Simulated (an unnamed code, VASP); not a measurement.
# C20N in two plane-wave programs, part 3 of 3

Aim: how closely do two programs agree when they are given the same cell, functional and k mesh? Of the first pair: The cell is taken from a series of runs on this material, whose earlier steps may have relaxed, scaled, displaced or heated it; both programs get it as it stands.

VASP 6.6.1 and the unnamed code.

So far. Step 6 (VASP: single point, r2SCAN, pair 2): The run ends at a pressure of 1.60 GPa, with forces up to 1.8 eV/Å.

## 9. VASP: single point, r2SCAN, start cell, pair 3

Level of this step: r2SCAN, spin-polarised from a ferromagnetic start; plane waves and PAW (C, N) (VASP).

The same cell, functional, mesh and smearing now go to VASP, with its own data sets.

The input, INCAR:

```
SYSTEM = C20N
PREC = Accurate
ENCUT = 580
EDIFF = 1E-06
NELM = 200
ISMEAR = -1
SIGMA = 0.01
LREAL = Auto
ALGO = Normal
METAGGA = R2SCAN
LASPH = .TRUE.
NBANDS = 176
ISPIN = 2
MAGMOM = 0 0 0 0 -0 -0 0 0 0 0 0 0 0 -0 0 0 0.01 0.01 -0 -0 -0.01 -0 0 0 0 -0 0 -0 0 0 0.01 0 0.01 -0 -0.01 -0 -0 0 0 0 -0 -0 0 0 0.34 0.03 0.03 0.03 -0.01 -0 -0 0 0 0.01 0.01 0 -0 -0 -0 0 0.02 0.02 0.02
LORBIT = 11
LWAVE = .FALSE.
LCHARG = .FALSE.
ISIF = 2
NUPDOWN = 1
GGA_COMPAT = .FALSE.
LMIXTAU = .TRUE.
NCORE = 2
```

The input, POSCAR:

```
C20N
1.0
    7.1205398264      0.0000000000      0.0000000000
    0.0000000000      7.1205398264      0.0000000000
    0.0000000000      0.0000000000      7.1205398264
C N
60 3
Direct
    0.0002676763      0.0018669933      0.2520813090
    0.9996859789      0.2496505944      0.0027691721
    0.2491691702      0.9974004780      0.0006644159
    0.1276907401      0.1251018914      0.3757994570
    0.1222839871      0.3755476502      0.1254609934
    0.3742660058      0.1237529768      0.1225926715
    0.0017949482      0.9982884725      0.7486815789
    0.0011402225      0.2480443959      0.5016628075
    0.2497594344      0.0025828098      0.4989227062
    0.2494194321      0.2477743321      0.7483880618
    0.1277609594      0.1249304156      0.8755112887
    0.1250635516      0.3743032221      0.6277202444
    0.3750377170      0.1226583969      0.6265506701
    0.3771045546      0.3747149886      0.8768381544
    0.9996035413      0.5000488849      0.2527802728
    0.9980743033      0.7487612077      0.0016267025
    0.2511061020      0.4974732375      0.9994697031
    0.2482898829      0.7479611279      0.2491011978
    0.1267092133      0.6251085042      0.3727738437
    0.1230812581      0.8743279515      0.1230620180
    0.3759307672      0.6272701381      0.1236327612
    0.3733038596      0.8768926447      0.3738041026
    0.0000870721      0.5008293032      0.7473179183
    0.0009871443      0.7484457822      0.5021210592
    0.2504451971      0.7472988186      0.7493718356
    0.1228509385      0.6247592329      0.8767923714
    0.1245291820      0.8729551623      0.6231329517
    0.3777386358      0.6255396513      0.6253132640
    0.3758545090      0.8736434528      0.8773062369
    0.5009183414      0.0009208571      0.2475104477
    0.5027461523      0.2494487838      0.0002089729
    0.7520695243      0.9984376185      0.0010795530
    0.7505922487      0.2510257710      0.2474531486
    0.6236508900      0.1227614789      0.3760285126
    0.6240418716      0.3743028008      0.1275466499
    0.8722965044      0.1242880486      0.1252706988
    0.8755188724      0.3777330182      0.3753885331
    0.5006399918      0.9994579063      0.7526805735
    0.7512913530      0.0011473849      0.4977852925
    0.7478260258      0.2487902664      0.7513035711
    0.6257750267      0.1225366364      0.8761046426
    0.6275571949      0.3754277155      0.6239196898
    0.8758293826      0.1224915556      0.6240466465
    0.8745158586      0.3722377888      0.8751576639
    0.4987189295      0.5023970215      0.2507086602
    0.5006272118      0.7504909923      0.9973065244
    0.7491329492      0.5001901663      0.0026648260
    0.7498781174      0.7504418387      0.2472288679
    0.6245831227      0.6235843220      0.3726102325
    0.6263985749      0.8737955480      0.1228828181
    0.8725713431      0.6241842765      0.1261513905
    0.8722679953      0.8743691001      0.3748346425
    0.4998769878      0.5027531742      0.7494573628
    0.5017511435      0.7485381909      0.5016389329
    0.7503654400      0.4998003082      0.4972222734
    0.7510804139      0.7479378151      0.7515713879
    0.6247905508      0.6247913934      0.8722067640
    0.6248526247      0.8776386555      0.6240486126
    0.8749020653      0.6264718840      0.6273902132
    0.8754083471      0.8750648338      0.8777781113
    0.2511653672      0.2476452689      0.2509933297
    0.2493485105      0.4982091367      0.5020633389
    0.4973674871      0.2494441494      0.4991936127
```

The input, KPOINTS:

```
Automatic mesh
0
Gamma
1 1 1
0 0 0
```

PAW data sets: C and N (PBE family, release 64).

The run is started by

```console
mpirun -np 8 vasp_gam
```

Numbers of over 12 decimals in the logs are rounded to 6 here.

The program printed:

```text
[... set-up lines as in an earlier step ...]
 entering main loop
       N       E                     dE             d eps       ncg     rms          rms(c)
DAV:   1     0.190405567677E+04    0.19041E+04   -0.17103E+05   704   0.170E+03
DAV:   2    -0.490149603552E+03   -0.23942E+04   -0.22205E+04   928   0.376E+02
DAV:   3    -0.676357968792E+03   -0.18621E+03   -0.18292E+03   880   0.103E+02
DAV:   4    -0.680855388568E+03   -0.44974E+01   -0.44630E+01   864   0.169E+01
[...]
DAV:  17    -0.605298276399E+03    0.12489E-04   -0.11589E-05   880   0.103E-02    0.394E-03
DAV:  18    -0.605298287879E+03   -0.11481E-04   -0.41941E-06   736   0.722E-03    0.135E-03
DAV:  19    -0.605298288022E+03   -0.14258E-06   -0.33027E-07   448   0.175E-03
   1 F= -.60529829E+03 E0= -.60529829E+03  d E =-.953917E-13  mag=     1.0000
```

From OUTCAR (step 9):

```text
  FREE ENERGIE OF THE ION-ELECTRON SYSTEM (eV)
  ---------------------------------------------------
  free  energy   TOTEN  =      -605.2982880219 eV

  energy  without entropy=     -605.2982880219  energy(sigma->0) =     -605.29828802

 magnetization (x)
# of ion       s       p       d       tot
------------------------------------------
    1        0.000   0.005   0.000   0.005
    2        0.000   0.000   0.000   0.001
    3        0.000   0.001   0.000   0.001
    4        0.000   0.005   0.000   0.006
    5       -0.000  -0.002   0.000  -0.002
    6       -0.000  -0.002   0.000  -0.002
    7        0.000   0.001   0.000   0.001
    8        0.000   0.001   0.000   0.001
    9        0.000   0.001   0.000   0.001
   10        0.000   0.001   0.000   0.001
   11        0.000   0.001   0.000   0.001
   12        0.000   0.006   0.000   0.007
   13        0.000   0.006   0.000   0.006
[...]
--------------------------------------------------
tot          0.102   0.573   0.000   0.675

[... 1 part as in an earlier step ...]
```

The run ends at a pressure of 0.34 GPa, with forces up to 3.7 eV/Å.

## 10. Comparison

Forces on 7 of the 63 atoms, those with the largest forces and the largest differences (eV/Å; atoms numbered as in POSCAR):

| atom | unnamed code x, y, z | VASP x, y, z |
| --- | --- | --- |
| C5 | 1.341, -1.368, 0.769 | 1.353, -1.357, 0.778 |
| C19 | -0.149, -0.978, 2.176 | -0.145, -0.984, 2.175 |
| C28 | -1.896, -0.896, -0.447 | -1.895, -0.902, -0.459 |
| C45 | 2.241, 1.660, -2.488 | 2.229, 1.650, -2.486 |
| N61 | -1.784, -1.023, -2.448 | -1.775, -1.002, -2.446 |
| N62 | -1.046, 2.341, 1.062 | -1.036, 2.337, 1.050 |
| N63 | 2.654, -1.692, 1.757 | 2.645, -1.675, 1.749 |

The forces differ by 6.1 meV/Å r.m.s., which is 0.7 % of the r.m.s. force of 0.836 eV/Å (both taken over all components). Moments aren't recorded for both runs of this pair, so they may hold unlike magnetic states.

## 11. Results

```
difference in moment on C45 (single point, r2SCAN, pair 1)         : -0.12 μB
r.m.s. force difference (single point, r2SCAN, pair 1)             : 9.5 meV/Å
r.m.s. force difference (single point, r2SCAN, pair 2)             : 2.8 % of the r.m.s. force
r.m.s. force difference (single point, r2SCAN, start cell, pair 3) : 0.73 % of the r.m.s. force
```

The r.m.s. force difference is 2.8 % of the r.m.s. force (single point, r2SCAN, pair 2), within the 3 % picked in this series as the mark of a large difference. 1 further pair of this series is not shown here. Such differences can come from data sets, numerical settings and the points named under the comparisons, not from the functional's error against experiment.

[Lines on the potential files, build, host, timing and source positions are cut from VASP's logs without a mark.]

[Logs are printed without paths, hosts, clocks, repeated set-up lines and the standing remarks that a program may print on its own settings, such as how far it seeks lower states.]

[Hosts, paths, dates, database ids (printed as entryN), source tags and the programs' standing remarks are cut or masked in the printed files.]

[VASP runs that did not converge can be left out without a line of their own.]
